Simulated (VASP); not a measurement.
# Y7Br8O8 (a cell with a defect) in VASP: single point with PBEsol

Aim: the single point of Y7Br8O8 (a cell with a defect) with PBEsol.

All numbers are computed with VASP 6.6.1; they aren't measurements. Logs are shortened: lines on timing, memory, paths and dates and some standing lists are left out, and cuts for length are marked.

**1. The cell of the first run**

The cell holds a defect, 23 atoms: a = 7.608 Å, b = 7.608 Å, c = 8.449 Å, α = 90.00°, β = 90.00°, γ = 90.00°.

**2. Single point, PBEsol**

INCAR reads:

```
SYSTEM = Y7Br8O8
PREC = Accurate
ENCUT = 520
EDIFF = 1E-6
ISMEAR = 0
SIGMA = 0.05
LREAL = .False.
LASPH = .True.
NELM = 120
ALGO = Normal
ISIF = 2
LWAVE = .False.
LCHARG = .False.
GGA = PS
NELECT = 184.0
NBANDS = 108
GGA_COMPAT = .False.
```

KPOINTS reads:

```
Automatic mesh
0
Gamma
  4 4 2
  0 0 0
```

POSCAR reads:

```
Y7Br8O8
1.0
    0.0000000000     -7.6076400851      0.0000000000
    7.6076400851      0.0000000000      0.0000000000
    0.0000000000      0.0000000000      8.4487363285
Y Br O
7 8 8
Direct
    0.7499999916      0.4999999944      0.1306363410
    0.2499999972      0.0000000000      0.1306363410
    0.7499999916      0.0000000000      0.1426561267
    0.0033400634      0.2533400606      0.8764174561
    0.4966599310      0.2533400606      0.8764174561
    0.0033400634      0.7466599282      0.8764174561
    0.4966599310      0.7466599282      0.8764174561
    0.2499999972      0.0000000000      0.6614895746
    0.7499999916      0.0000000000      0.6768382605
    0.2499999972      0.4999999944      0.6701077865
    0.7499999916      0.4999999944      0.6614895746
   -0.0099756297      0.2400244990      0.3295443119
    0.5099756241      0.2400244990      0.3295443119
   -0.0099756297      0.7599756213      0.3295443119
    0.5099756241      0.7599756213      0.3295443119
    0.5188141074      0.4999999944     -0.0130034831
    0.9811858758      0.4999999944     -0.0130034831
    0.5053933884      0.0000000000      0.0052906137
    0.9946065949      0.0000000000      0.0052906137
    0.2499999972      0.2311858842     -0.0130034831
    0.7499999916      0.2446066033      0.0052906137
    0.2499999972      0.7688141046     -0.0130034831
    0.7499999916      0.7553933856      0.0052906137
```

Potentials or basis: VASP PAW PBE potentials, release 64 (Y_sv, Br, O).

Command:

```console
$ cat potpaw_PBE.64/Y_sv/POTCAR potpaw_PBE.64/Br/POTCAR potpaw_PBE.64/O/POTCAR > POTCAR
$ mpirun -np 1 vasp_std > vasp.out
```

OUTCAR:

```text
SYSTEM = Y7Br8O8
   PREC = Accurate
   ENCUT = 520
   EDIFF = 1E-6
   ISMEAR = 0
   LREAL = .False.
   LASPH = .True.
   NELM = 120
   ISIF = 2
   GGA = PS
   NELECT = 184.0

 ion  position               nearest neighbor table
   1  0.750  0.500  0.131-  16 2.14  17 2.14  21 2.21  23 2.21  13 3.17  12 3.17  15 3.17  14 3.17
                             5 3.44   7 3.44   4 3.44   6 3.44   3 3.81   3 3.81
   2  0.250  0.000  0.131-  20 2.14  22 2.14  18 2.21  19 2.21  14 3.17  15 3.17  12 3.17  13 3.17
                             4 3.44   5 3.44   6 3.44   7 3.44   3 3.81   3 3.81
   3  0.750  0.000  0.143-  18 2.19  19 2.19  21 2.19  23 2.19  15 3.03  14 3.03  13 3.03  12 3.03
                             5 3.53   7 3.53   4 3.53   6 3.53   1 3.81   2 3.81   2 3.81   1 3.81
   4  0.003  0.253  0.876-  20 2.10  17 2.10  19 2.21  21 2.21  10 3.18   9 3.21   8 3.25  11 3.25
                             2 3.44   1 3.44   3 3.53   5 3.75   6 3.75   6 3.85   5 3.85
   5  0.497  0.253  0.876-  16 2.10  20 2.10  21 2.21  18 2.21  10 3.18   9 3.21  11 3.25   8 3.25
                             1 3.44   2 3.44   3 3.53   4 3.75   7 3.75   4 3.85   7 3.85
   6  0.003  0.747  0.876-  22 2.10  17 2.10  23 2.21  19 2.21  10 3.18   9 3.21   8 3.25  11 3.25
                             2 3.44   1 3.44   3 3.53   4 3.75   7 3.75   4 3.85   7 3.85
   7  0.497  0.747  0.876-  16 2.10  22 2.10  23 2.21  18 2.21  10 3.18   9 3.21  11 3.25   8 3.25
                             1 3.44   2 3.44   3 3.53   5 3.75   6 3.75   5 3.85   6 3.85
   8  0.250  0.000  0.661-   4 3.25   5 3.25   6 3.25   7 3.25
   9  0.750  0.000  0.677-   5 3.21   7 3.21   4 3.21   6 3.21
  10  0.250  0.500  0.670-   4 3.18   5 3.18   6 3.18   7 3.18
  11  0.750  0.500  0.661-   5 3.25   7 3.25   4 3.25   6 3.25
  12  0.990  0.240  0.330-   3 3.03   1 3.17   2 3.17
  13  0.510  0.240  0.330-   3 3.03   1 3.17   2 3.17
  14  0.990  0.760  0.330-   3 3.03   2 3.17   1 3.17
  15  0.510  0.760  0.330-   3 3.03   1 3.17   2 3.17
  16  0.519  0.500  0.987-   5 2.10   7 2.10   1 2.14
  17  0.981  0.500  0.987-   4 2.10   6 2.10   1 2.14
  18  0.505  0.000  0.005-   3 2.19   2 2.21   5 2.21   7 2.21
  19  0.995  0.000  0.005-   3 2.19   2 2.21   4 2.21   6 2.21
  20  0.250  0.231  0.987-   4 2.10   5 2.10   2 2.14
  21  0.750  0.245  0.005-   3 2.19   1 2.21   5 2.21   4 2.21
  22  0.250  0.769  0.987-   6 2.10   7 2.10   2 2.14
  23  0.750  0.755  0.005-   3 2.19   1 2.21   7 2.21   6 2.21

  LATTYP: Found a simple tetragonal cell.
 ALAT       =     7.6076400851
 C/A-ratio  =     1.1105594158

  Lattice vectors:

 A1 = (   0.0000000000,  -7.6076400851,   0.0000000000)
 A2 = (   7.6076400851,   0.0000000000,   0.0000000000)
 A3 = (   0.0000000000,   0.0000000000,   8.4487363285)

Analysis of symmetry for initial positions (statically):
=====================================================================
 Subroutine PRICEL returns:
 Original cell was already a primitive cell.

 Routine SETGRP: Setting up the symmetry group for a
 simple tetragonal supercell.

 Subroutine GETGRP returns: Found  8 space group operations
 (whereof  2 operations were pure point group operations)
 out of a pool of 16 trial point group operations.

The static configuration has the point symmetry C_1h.
 The point group associated with its full space group is C_4v.

Analysis of symmetry for dynamics (positions and initial velocities):
=====================================================================
 Subroutine PRICEL returns:
 Original cell was already a primitive cell.

 Routine SETGRP: Setting up the symmetry group for a
 simple tetragonal supercell.

 Subroutine GETGRP returns: Found  8 space group operations
 (whereof  2 operations were pure point group operations)
 out of a pool of 16 trial point group operations.

The dynamic configuration has the point symmetry C_1h.
 The point group associated with its full space group is C_4v.

 Subroutine INISYM returns: Found  8 space group operations
 (whereof  2 operations are pure point group operations),
 and found     1 'primitive' translations

----------------------------------------------------------------------------------------

                                     Primitive cell

  volume of cell :     488.9806

  direct lattice vectors                    reciprocal lattice vectors
     0.000000000 -7.607640085  0.000000000     0.000000000 -0.131446807  0.000000000
     7.607640085  0.000000000  0.000000000     0.131446807  0.000000000  0.000000000
     0.000000000  0.000000000  8.448736329     0.000000000  0.000000000  0.118360896

  length of vectors
     7.607640085  7.607640085  8.448736329     0.131446807  0.131446807  0.118360896

[... 60 lines left out ...]

  Cartesian coordinates                     Fractional coordinates (reciprocal lattice)
     0.000000000 -0.032861702  0.000000000     0.250000000  0.000000000  0.000000000
     0.032861702  0.000000000  0.000000000     0.000000000  0.250000000  0.000000000
     0.000000000  0.000000000  0.059180448     0.000000000  0.000000000  0.500000000

  Length of vectors
     0.032861702  0.032861702  0.059180448

  Shift w.r.t. Gamma in fractional coordinates (k-lattice)
     0.000000000  0.000000000  0.000000000

 Subroutine IBZKPT returns following result:
 ===========================================

 Found     12 irreducible k-points:

 Following reciprocal coordinates:
            Coordinates               Weight
  0.000000  0.000000  0.000000      1.000000
  0.250000  0.000000  0.000000      4.000000
  0.500000  0.000000  0.000000      2.000000
  0.250000  0.250000  0.000000      4.000000
  0.500000  0.250000  0.000000      4.000000
  0.500000  0.500000  0.000000      1.000000
  0.000000  0.000000  0.500000      1.000000
  0.250000  0.000000  0.500000      4.000000
  0.500000  0.000000  0.500000      2.000000
  0.250000  0.250000  0.500000      4.000000
  0.500000  0.250000  0.500000      4.000000
  0.500000  0.500000  0.500000      1.000000
   k-points           NKPTS =     12   k-points in BZ     NKDIM =     12   number of bands    NBANDS=    108
   number of dos      NEDOS =    301   number of ions     NIONS =     23
   total plane-waves  NPLWV = 230400
   dimension x,y,z NGX =    60 NGY =   60 NGZ =   64
   dimension x,y,z NGXF=   120 NGYF=  120 NGZF=  128
   ions per type =               7   8   8
   NGX,Y,Z   is equivalent  to a cutoff of  13.11, 13.11, 12.59 a.u.
   NGXF,Y,Z  is equivalent  to a cutoff of  26.22, 26.22, 25.19 a.u.
 SYSTEM =  Y7Br8O8
   PREC   = accura    normal or accurate (medium, high low for compatibility)
   ISTART =      0    job   : 0-new  1-cont  2-samecut
   ICHARG =      2    charge: 1-file 2-atom 10-const
   ISPIN  =      1    spin polarized calculation?
   LNONCOLLINEAR =      F non collinear calculations
   LSORBIT =      F    spin-orbit coupling
   LASPH  =      T    aspherical Exc in radial PAW
   ENCUT  =  520.0 eV  38.22 Ry    6.18 a.u.  14.15 14.15 15.71*2*pi/ulx,y,z
   NELM   =    120;   NELMIN=  2; NELMDL= -5     # of ELM steps
   EDIFF  = 0.1E-05   stopping-criterion for ELM
   LREAL  =      F    real-space projection
   EDIFFG = 0.1E-04   stopping-criterion for IOM
   NSW    =      0    number of steps for IOM
[... 5 lines left out ...]
   TEBEG  =    0.0;   TEEND  =   0.0 temperature during run
   PSTRESS=    0.0 pullay stress
   NELECT =     184.0000    total number of electrons
   NUPDOWN=      -1.0000    fix difference up-down
   EMIN   =  10.00;   EMAX   =-10.00  energy-range for DOS
   EFERMI =   0.00;   METHOD = LEGACY
   ISMEAR =     0;   SIGMA  =   0.05  broadening in eV -4-tet -1-fermi 0-gaus
   EFERMI_NEDOS =   21; number of points for ismear=-14 and -15
   IALGO  =     38    algorithm
   IMIX   =      4    mixing-type and parameters
     AMIX     =   0.40;   BMIX     =  1.00
     AMIX_MAG =   1.60;   BMIX_MAG =  1.00
  volume/ion in A,a.u.               =      21.26       143.47
  Fermi-wavevector in a.u.,A,eV,Ry     =   1.181908  2.233482 19.006056  1.396906
  Thomas-Fermi vector in A             =   2.318172
   LORBIT       =      0    0 simple, 1 ext, 2 COOP (PROOUT), +10 PAW based schemes
   GGA     = PS    functional components
   LHFCALC =     F    Hartree Fock is set to
   AEXX    =    0.0000 exact exchange contribution
   IVDW    =     0    specifies the selected vdW correction
   LEPSILON=     F    determine dielectric tensor
   LRPA    =     F    only Hartree local field effects (RPA)
 non-spin polarized calculation
 Gauss-broadening in eV      SIGMA  =   0.05
  energy-cutoff  :      520.00
  volume of cell :      488.98
 maximum number of plane-waves:     13212
 NGX is ok and might be reduce to    60
   NGX = 29   NGY = 29   NGZ = 31

 number of electron     184.0000017 magnetization

 Free energy of the ion-electron system (eV)
  ---------------------------------------------------
  ext. energy  EPLUGINS =         0.00000000
  ---------------------------------------------------
  free energy    TOTEN  =      -160.20538852 eV

  energy without entropy =     -160.20538852  energy(sigma->0) =     -160.20538852

 E-fermi :   1.4053     XC(G=0):  -9.5692

 val. band max:        1.0968430082   @ k =   0.0000   0.0000   0.5000
 cond. band min:       5.0164917484   @ k =   0.0000   0.0000   0.0000
 fundamental gap:      3.9196487402
 Fermi energy:         1.4052760303

 k-point     1 :       0.0000    0.0000    0.0000
  band No.  band energies     occupation
      1     -39.1184      2.00000
      2     -39.0691      2.00000
      3     -39.0492      2.00000
      4     -39.0492      2.00000
      5     -39.0350      2.00000
      6     -39.0300      2.00000
[... 1273 lines left out ...]
    103       7.0226      0.00000
    104       7.0710      0.00000
 [bands above 104 left out]

------------------------ aborting loop because EDIFF is reached ----------------------------------------

  FORCE on cell =-STRESS in cart. coord.  units (eV):
  Direction    XX          YY          ZZ          XY          YZ          ZX
  --------------------------------------------------------------------------------------
  -------------------------------------------------------------------------------------
  Total       26.0655618     26.0655618     23.1338071      0.0000000      0.0000000     -0.0000000
  in kB       85.4055314     85.4055314     75.7994438      0.0000000      0.0000000     -0.0000000
  external PRESSURE =      82.2035022 kB  Pullay stress =       0.0000000 kB

 VOLUME and BASIS-vectors are now :
 -----------------------------------------------------------------------------
  energy-cutoff  :      520.00
  volume of cell :      488.98
      direct lattice vectors                 reciprocal lattice vectors
     0.000000000 -7.607640085  0.000000000     0.000000000 -0.131446807  0.000000000
     7.607640085  0.000000000  0.000000000     0.131446807  0.000000000  0.000000000
     0.000000000  0.000000000  8.448736329     0.000000000  0.000000000  0.118360896

 POSITION                                       TOTAL-FORCE (eV/Angst)
 -----------------------------------------------------------------------------------
      3.80382     -5.70573      1.10371        -0.000000     -0.000000      0.031841
      0.00000     -1.90191      1.10371         0.000000      0.000000      0.031841
      0.00000     -5.70573      1.20526         0.000000     -0.000000      0.002252
      1.92732     -0.02541      7.40462        -0.016101      0.016101      0.004028
      1.92732     -3.77841      7.40462        -0.016101     -0.016101      0.004028
      5.68032     -0.02541      7.40462         0.016101      0.016101      0.004028
[... 15 lines left out ...]
      5.84886     -1.90191      8.33887        -0.003048     -0.000000     -0.006250
      5.74676     -5.70573      0.04470         0.005127      0.000000     -0.012132
 -----------------------------------------------------------------------------------
    total drift:                               -0.001341     -0.000410     -0.000381

  FREE ENERGIE OF THE ION-ELECTRON SYSTEM (eV)
  ---------------------------------------------------
  free  energy   TOTEN  =      -160.2053885152 eV

  energy  without entropy=     -160.2053885152  energy(sigma->0) =     -160.20538852
```

It took 43 min on 1 thread of Intel Xeon 8259CL, shared host; peak memory 0.82 GiB.

What came out:

* Free energy: -160.2054 eV
* Largest force: 0.032 eV/Å

Forces in eV/Å, atoms in the order of the input:
```
Y    0.000  0.000  0.032
Y    0.000  0.000  0.032
Y    0.000  0.000  0.002
Y   -0.016  0.016  0.004
Y   -0.016 -0.016  0.004
Y    0.016  0.016  0.004
Y    0.016 -0.016  0.004
Br   0.000  0.000 -0.001
Br   0.000  0.000 -0.005
Br   0.000  0.000  0.001
Br   0.000  0.000 -0.001
Br   0.000  0.000 -0.001
Br   0.000  0.000 -0.001
Br   0.000  0.000 -0.001
Br   0.000  0.000 -0.001
O    0.000  0.003 -0.006
O    0.000 -0.003 -0.006
O    0.000 -0.005 -0.012
O    0.000  0.005 -0.012
O    0.003  0.000 -0.006
O   -0.005  0.000 -0.012
O   -0.003  0.000 -0.006
O    0.005  0.000 -0.012
```

Levels at points of the mesh, in eV from the Fermi level:
| k point | band 88 | band 89 | band 90 | band 91 | band 92 | band 93 | band 94 | band 95 | band 96 | band 97 |
| --- | --- | --- | --- | --- | --- | --- | --- | --- | --- | --- |
| (0.00, 0.00, 0.00) | -0.62 | -0.58 | -0.46 | -0.46 | -0.31 | 3.61 | 3.83 | 4.06 | 4.61 | 4.69 |
| (0.50, 0.00, 0.00) | -0.79 | -0.65 | -0.63 | -0.58 | -0.53 | 4.07 | 4.15 | 4.41 | 4.51 | 4.63 |
| (0.50, 0.50, 0.00) | -0.90 | -0.74 | -0.42 | -0.42 | -0.38 | 4.35 | 4.40 | 4.40 | 4.67 | 4.79 |
| (0.00, 0.00, 0.50) | -0.80 | -0.61 | -0.57 | -0.57 | -0.31 | 3.82 | 4.10 | 4.21 | 4.49 | 4.59 |
| (0.50, 0.00, 0.50) | -0.70 | -0.69 | -0.67 | -0.57 | -0.44 | 4.38 | 4.49 | 4.57 | 4.64 | 4.69 |
| (0.50, 0.50, 0.50) | -0.81 | -0.76 | -0.51 | -0.51 | -0.46 | 4.31 | 4.48 | 4.48 | 4.92 | 4.98 |

Caveat: the cell carries a net charge on a neutralising background, which shifts energy and pressure; the cell is charged against a uniform background, so pressure and absolute levels hang on convention; the PAW data sets were made with another functional, which shifts forces and pressure a little.
